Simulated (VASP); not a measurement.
# HfRu (Pm-3m) in VASP: single point with r2SCAN+U

Aim: the single point of HfRu with r2SCAN+U.

Program: VASP 6.6.1. These are calculated values, not measurements. Logs are shortened: lines on timing, memory, paths and dates and some standing lists are left out, and cuts for length are marked.

## (1) The structure

Symmetry: Pm-3m, No. 221, cubic system. The conventional cell has a = 3.282 Å, b = 3.282 Å, c = 3.282 Å, α = 90.00°, β = 90.00°, γ = 90.00°. Ru (site symmetry m-3m) is surrounded by 8 Hf at 2.84 Å. Hf (site symmetry m-3m) is surrounded by 8 Ru at 2.84 Å.

## (2) Single point, r2SCAN+U

POSCAR

```
HfRu
1.0
    3.2823320000      0.0000000000      0.0000000000
    0.0000000000      3.2823320000      0.0000000000
    0.0000000000      0.0000000000      3.2823320000
Ru Hf
1 1
Direct
    0.5000000000      0.5000000000      0.5000000000
    0.0000000000      0.0000000000      0.0000000000
```

INCAR.step1

```
SYSTEM = HfRu
  PREC = Accurate
  ENCUT = 520
  ISMEAR = 1
  SIGMA = 0.2874
  LREAL = .False.
  LASPH = .True.
  NELM = 150
  LMAXMIX = 4
  LDAU = .True.
  LDAUTYPE = 2
  LDAUL = 2 -1
  LDAUU = 1.7 0
  LDAUJ = 0 0
  NBANDS = 19
  GGA = PE
  ALGO = Normal
  EDIFF = 1E-4
  LWAVE = .True.
  LCHARG = .False.
```

INCAR.step2

```
SYSTEM = HfRu
  PREC = Accurate
  ENCUT = 520
  EDIFF = 1E-6
  ISMEAR = 1
  SIGMA = 0.2874
  LREAL = .False.
  LASPH = .True.
  NELM = 150
  ALGO = Normal
  ISIF = 2
  LWAVE = .False.
  LCHARG = .False.
  LMAXMIX = 4
  LDAU = .True.
  LDAUTYPE = 2
  LDAUL = 2 -1
  LDAUU = 1.7 0
  LDAUJ = 0 0
  LDAUPRINT = 1
  METAGGA = R2SCAN
  LMIXTAU = .True.
  NBANDS = 19
  ISTART = 1
```

KPOINTS

```
regular mesh
0
Gamma
  10 10 10
  0 0 0
```

Potentials or basis: VASP PAW PBE potentials, release 64 (Ru_pv, Hf_pv).

On the command line:

```
cat potpaw_PBE.64/Ru_pv/POTCAR potpaw_PBE.64/Hf_pv/POTCAR > POTCAR
cp INCAR.step1 INCAR
mpirun -np 1 vasp_std > vasp.out
cp INCAR.step2 INCAR
mpirun -np 1 vasp_std > vasp.out
```

OUTCAR:

```text
SYSTEM = HfRu
   PREC = Accurate
   ENCUT = 520
   EDIFF = 1E-6
   ISMEAR = 1
   LREAL = .False.
   LASPH = .True.
   NELM = 150
   ISIF = 2
   METAGGA = R2SCAN
   ISTART = 1

 ion  position               nearest neighbor table
   1  0.500  0.500  0.500-   2 2.84   2 2.84   2 2.84   2 2.84   2 2.84   2 2.84   2 2.84   2 2.84

   2  0.000  0.000  0.000-   1 2.84   1 2.84   1 2.84   1 2.84   1 2.84   1 2.84   1 2.84   1 2.84

  LATTYP: Found a simple cubic cell.
 ALAT       =     3.2823320000

  Lattice vectors:

 A1 = (   3.2823320000,   0.0000000000,   0.0000000000)
 A2 = (   0.0000000000,   3.2823320000,   0.0000000000)
 A3 = (   0.0000000000,   0.0000000000,   3.2823320000)

Analysis of symmetry for initial positions (statically):
=====================================================================
 Subroutine PRICEL returns:
 Original cell was already a primitive cell.

 Routine SETGRP: Setting up the symmetry group for a
 simple cubic supercell.

 Subroutine GETGRP returns: Found 48 space group operations
 (whereof 48 operations were pure point group operations)
 out of a pool of 48 trial point group operations.

The static configuration has the point symmetry O_h .

Analysis of symmetry for dynamics (positions and initial velocities):
=====================================================================
 Subroutine PRICEL returns:
 Original cell was already a primitive cell.

 Routine SETGRP: Setting up the symmetry group for a
 simple cubic supercell.

 Subroutine GETGRP returns: Found 48 space group operations
 (whereof 48 operations were pure point group operations)
 out of a pool of 48 trial point group operations.

The dynamic configuration has the point symmetry O_h .

 Subroutine INISYM returns: Found 48 space group operations
 (whereof 48 operations are pure point group operations),
 and found     1 'primitive' translations

----------------------------------------------------------------------------------------

                                     Primitive cell

  volume of cell :      35.3629

  direct lattice vectors                    reciprocal lattice vectors
     3.282332000  0.000000000  0.000000000     0.304661442  0.000000000  0.000000000
     0.000000000  3.282332000  0.000000000     0.000000000  0.304661442  0.000000000
     0.000000000  0.000000000  3.282332000     0.000000000  0.000000000  0.304661442

  length of vectors
     3.282332000  3.282332000  3.282332000     0.304661442  0.304661442  0.304661442

  position of ions in fractional coordinates (direct lattice)
     0.500000000  0.500000000  0.500000000
     0.000000000  0.000000000  0.000000000

  ion indices of the primitive-cell ions
   primitive index   ion index
                 1           1
                 2           2

----------------------------------------------------------------------------------------

 KPOINTS: regular mesh

Automatic generation of k-mesh.
 Grid dimensions read from file:
 generate k-points for:   10   10   10

 Generating k-lattice:

  Cartesian coordinates                     Fractional coordinates (reciprocal lattice)
     0.030466144  0.000000000  0.000000000     0.100000000  0.000000000  0.000000000
     0.000000000  0.030466144  0.000000000     0.000000000  0.100000000  0.000000000
     0.000000000  0.000000000  0.030466144     0.000000000  0.000000000  0.100000000

  Length of vectors
     0.030466144  0.030466144  0.030466144

  Shift w.r.t. Gamma in fractional coordinates (k-lattice)
     0.000000000  0.000000000  0.000000000

 Subroutine IBZKPT returns following result:
 ===========================================

 Found     56 irreducible k-points:

 Following reciprocal coordinates:
            Coordinates               Weight
  0.000000  0.000000  0.000000      1.000000
  0.100000  0.000000  0.000000      6.000000
  0.200000  0.000000  0.000000      6.000000
  0.300000  0.000000  0.000000      6.000000
  0.400000  0.000000  0.000000      6.000000
  0.500000  0.000000  0.000000      3.000000
[... 16 lines left out ...]
  0.200000  0.100000  0.100000     24.000000
  0.300000  0.100000  0.100000     24.000000
 [... further k-points ...]
   k-points           NKPTS =     56   k-points in BZ     NKDIM =     56   number of bands    NBANDS=     19
   number of dos      NEDOS =    301   number of ions     NIONS =      2
   total plane-waves  NPLWV =  13824
   dimension x,y,z NGX =    24 NGY =   24 NGZ =   24
   dimension x,y,z NGXF=    48 NGYF=   48 NGZF=   48
   ions per type =               1   1
   NGX,Y,Z   is equivalent  to a cutoff of  12.16, 12.16, 12.16 a.u.
   NGXF,Y,Z  is equivalent  to a cutoff of  24.31, 24.31, 24.31 a.u.
 SYSTEM =  HfRu
   PREC   = accura    normal or accurate (medium, high low for compatibility)
   ISTART =      1    job   : 0-new  1-cont  2-samecut
   ICHARG =      0    charge: 1-file 2-atom 10-const
   ISPIN  =      1    spin polarized calculation?
   LNONCOLLINEAR =      F non collinear calculations
   LSORBIT =      F    spin-orbit coupling
   LASPH  =      T    aspherical Exc in radial PAW
   ENCUT  =  520.0 eV  38.22 Ry    6.18 a.u.   6.10  6.10  6.10*2*pi/ulx,y,z
   NELM   =    150;   NELMIN=  2; NELMDL=  0     # of ELM steps
   EDIFF  = 0.1E-05   stopping-criterion for ELM
   LREAL  =      F    real-space projection
   EDIFFG = 0.1E-04   stopping-criterion for IOM
   NSW    =      0    number of steps for IOM
   IBRION =     -1    ionic relax: 0-MD 1-quasi-New 2-CG
   NFREE  =      0    steps in history (QN), initial steepest desc. (CG)
   ISIF   =      2    stress and relaxation
   ISYM   =      2    0-nonsym 1-usesym 2-fastsym
   POTIM  = 0.5000    time-step for ionic-motion
   TEBEG  =    0.0;   TEEND  =   0.0 temperature during run
   PSTRESS=    0.0 pullay stress
   NELECT =      24.0000    total number of electrons
   NUPDOWN=      -1.0000    fix difference up-down
   EMIN   =  10.00;   EMAX   =-10.00  energy-range for DOS
   EFERMI =   0.00;   METHOD = LEGACY
   ISMEAR =     1;   SIGMA  =   0.29  broadening in eV -4-tet -1-fermi 0-gaus
   EFERMI_NEDOS =   21; number of points for ismear=-14 and -15
   IALGO  =     38    algorithm
   IMIX   =      4    mixing-type and parameters
     AMIX     =   0.40;   BMIX     =  1.00
     AMIX_MAG =   1.60;   BMIX_MAG =  1.00
  volume/ion in A,a.u.               =      17.68       119.32
  Fermi-wavevector in a.u.,A,eV,Ry     =   1.438675  2.718702 28.161150  2.069786
  Thomas-Fermi vector in A             =   2.557616
   LORBIT       =      0    0 simple, 1 ext, 2 COOP (PROOUT), +10 PAW based schemes
 LDA+U is selected, type is set to LDAUTYPE =  2
   angular momentum for each species LDAUL =     2   -1
   U (eV)           for each species LDAUU =   1.7  0.0
   J (eV)           for each species LDAUJ =   0.0  0.0
   METAGGA = R2SCAN    functional components
   LHFCALC =     F    Hartree Fock is set to
   AEXX    =    0.0000 exact exchange contribution
   IVDW    =     0    specifies the selected vdW correction
   LEPSILON=     F    determine dielectric tensor
   LRPA    =     F    only Hartree local field effects (RPA)
 non-spin polarized calculation
 Methfessel and Paxton  Order N= 1 SIGMA  =   0.29
  energy-cutoff  :      520.00
  volume of cell :       35.36
 maximum number of plane-waves:       968
   NGX = 13   NGY = 13   NGZ = 13

atom =   1  type =  1  l = 2

 onsite density matrix

spin component  1

  0.7213 -0.0000  0.0000  0.0000  0.0000
 -0.0000  0.7213 -0.0000  0.0000  0.0000
  0.0000 -0.0000  0.4468 -0.0000  0.0000
  0.0000  0.0000 -0.0000  0.7213  0.0000
  0.0000  0.0000  0.0000  0.0000  0.4468

spin component  2

  0.7213 -0.0000  0.0000  0.0000  0.0000
 -0.0000  0.7213 -0.0000  0.0000  0.0000
  0.0000 -0.0000  0.4468 -0.0000  0.0000
  0.0000  0.0000 -0.0000  0.7213  0.0000
  0.0000  0.0000  0.0000  0.0000  0.4468

 occupancies and eigenvectors

  o =  0.4468  v =  0.0000 -0.0000 -0.0028  0.0000  1.0000  0.0000  0.0000  0.0000  0.0000  0.0000      0.0000  0.0000  0.0000  0.0000  0.0000  0.0000  0.0000  0.0000  0.0000  0.0000
  o =  0.4468  v =  0.0000  0.0000  0.0000  0.0000  0.0000  0.0000 -0.0000 -0.0028  0.0000  1.0000      0.0000  0.0000  0.0000  0.0000  0.0000  0.0000  0.0000  0.0000  0.0000  0.0000
  o =  0.4468  v =  0.0000 -0.0000  1.0000 -0.0000  0.0028  0.0000  0.0000  0.0000  0.0000  0.0000      0.0000  0.0000  0.0000  0.0000  0.0000  0.0000  0.0000  0.0000  0.0000  0.0000
  o =  0.4468  v =  0.0000  0.0000  0.0000  0.0000  0.0000  0.0000 -0.0000  1.0000 -0.0000  0.0028      0.0000  0.0000  0.0000  0.0000  0.0000  0.0000  0.0000  0.0000  0.0000  0.0000
  o =  0.7213  v =  0.0000  0.0680  0.0000  0.9977 -0.0000  0.0000  0.0000  0.0000  0.0000  0.0000      0.0000  0.0000  0.0000  0.0000  0.0000  0.0000  0.0000  0.0000  0.0000  0.0000
  o =  0.7213  v =  0.0000  0.0000  0.0000  0.0000  0.0000  0.0000  0.0680  0.0000  0.9977 -0.0000      0.0000  0.0000  0.0000  0.0000  0.0000  0.0000  0.0000  0.0000  0.0000  0.0000
  o =  0.7213  v =  0.0000  0.0000  0.0000  0.0000  0.0000  0.0000  0.9977  0.0000 -0.0680  0.0000      0.0000  0.0000  0.0000  0.0000  0.0000  0.0000  0.0000  0.0000  0.0000  0.0000
  o =  0.7213  v =  0.0000  0.9977  0.0000 -0.0680  0.0000  0.0000  0.0000  0.0000  0.0000  0.0000      0.0000  0.0000  0.0000  0.0000  0.0000  0.0000  0.0000  0.0000  0.0000  0.0000
  o =  0.7213  v =  1.0000  0.0000  0.0000  0.0000  0.0000  0.0000  0.0000  0.0000  0.0000  0.0000      0.0000  0.0000  0.0000  0.0000  0.0000  0.0000  0.0000  0.0000  0.0000  0.0000
  o =  0.7213  v =  0.0000  0.0000  0.0000  0.0000  0.0000  1.0000  0.0000  0.0000  0.0000  0.0000      0.0000  0.0000  0.0000  0.0000  0.0000  0.0000  0.0000  0.0000  0.0000  0.0000

 number of electron      24.0000004 magnetization

 Free energy of the ion-electron system (eV)
  ---------------------------------------------------
  ext. energy  EPLUGINS =         0.00000000
  ---------------------------------------------------
  free energy    TOTEN  =       -70.43488518 eV

  energy without entropy =      -70.43565702  energy(sigma->0) =      -70.43514246

 E-fermi :   8.0659     XC(G=0): -13.5159

 val. band max:        8.0582541160   @ k =   0.5000   0.4000   0.1000
 cond. band min:       8.2449859932   @ k =   0.5000   0.5000   0.0000
 fundamental gap:      0.1867318772
 Fermi energy:         8.0659219669

 k-point     1 :       0.0000    0.0000    0.0000
  band No.  band energies     occupation
      1     -35.9397      2.00000
      2     -35.9397      2.00000
      3     -35.9397      2.00000
      4     -23.9037      2.00000
      5     -23.9037      2.00000
      6     -23.9037      2.00000
[... 11 lines left out ...]
     18      16.3623      0.00000
     19      16.3623      0.00000
[... 489 lines left out ...]
      3     -35.9397      2.00000
      4     -24.1212      2.00000
      5     -23.9247      2.00000
      6     -23.9240      2.00000
[... 11 lines left out ...]
     18      14.8109      0.00000
     19      17.2924      0.00000

 [... further k-points ...]
[... 5 lines left out ...]
  --------------------------------------------------------------------------------------
  -------------------------------------------------------------------------------------
  Total       -2.3181907     -2.3181907     -2.3181907      0.0000000      0.0000000     -0.0000000
  in kB     -105.0297246   -105.0297246   -105.0297246      0.0000000      0.0000000     -0.0000000
  external PRESSURE =    -105.0297246 kB  Pullay stress =       0.0000000 kB

 VOLUME and BASIS-vectors are now :
 -----------------------------------------------------------------------------
  energy-cutoff  :      520.00
  volume of cell :       35.36
      direct lattice vectors                 reciprocal lattice vectors
     3.282332000  0.000000000  0.000000000     0.304661442  0.000000000  0.000000000
     0.000000000  3.282332000  0.000000000     0.000000000  0.304661442  0.000000000
     0.000000000  0.000000000  3.282332000     0.000000000  0.000000000  0.304661442

 POSITION                                       TOTAL-FORCE (eV/Angst)
 -----------------------------------------------------------------------------------
      1.64117      1.64117      1.64117         0.000000      0.000000      0.000000
      0.00000      0.00000      0.00000         0.000000      0.000000      0.000000
 -----------------------------------------------------------------------------------
    total drift:                                0.000000      0.000000     -0.000000

  FREE ENERGIE OF THE ION-ELECTRON SYSTEM (eV)
  ---------------------------------------------------
  free  energy   TOTEN  =       -70.4348851800 eV

  energy  without entropy=      -70.4356570237  energy(sigma->0) =      -70.43514246
```

It took 2.4 min on 1 thread of AMD EPYC 7R43 (Zen 3), shared host; peak memory 0.13 GiB.

What came out:

```
Free energy            : -70.4349 eV
Pressure               : -10.5 GPa
Band gap on the k mesh : none (metal or under the smearing width)
```

Levels at points of the mesh, in eV from the Fermi level:
| k point | band 10 | band 11 | band 12 | band 13 | band 14 | band 15 |
| --- | --- | --- | --- | --- | --- | --- |
| (0.00, 0.00, 0.00) | -2.06 | -2.06 | -2.06 | 2.19 | 2.19 | 5.45 |
| (0.50, 0.00, 0.00) | -2.29 | -2.29 | -1.44 | -0.81 | 1.15 | 1.48 |
| (0.50, 0.50, 0.00) | -3.48 | 0.18 | 0.82 | 0.82 | 0.82 | 2.65 |
| (0.50, 0.50, 0.50) | -1.89 | -1.89 | -1.89 | 0.25 | 0.25 | 6.16 |

Eigenvalues of the final occupation matrices:
```
    site  spin  trace               eigenvalues
site 1 d     1   3.06  0.45 0.45 0.72 0.72 0.72
site 1 d     2   3.06  0.45 0.45 0.72 0.72 0.72
```

Caveat: the PAW data sets were made with another functional, which shifts forces and pressure a little; U without spin polarisation on a metal has little footing; the U is typed as a test and isn't derived for this compound. The run has no spin-orbit coupling, so splittings on Hf are missing.
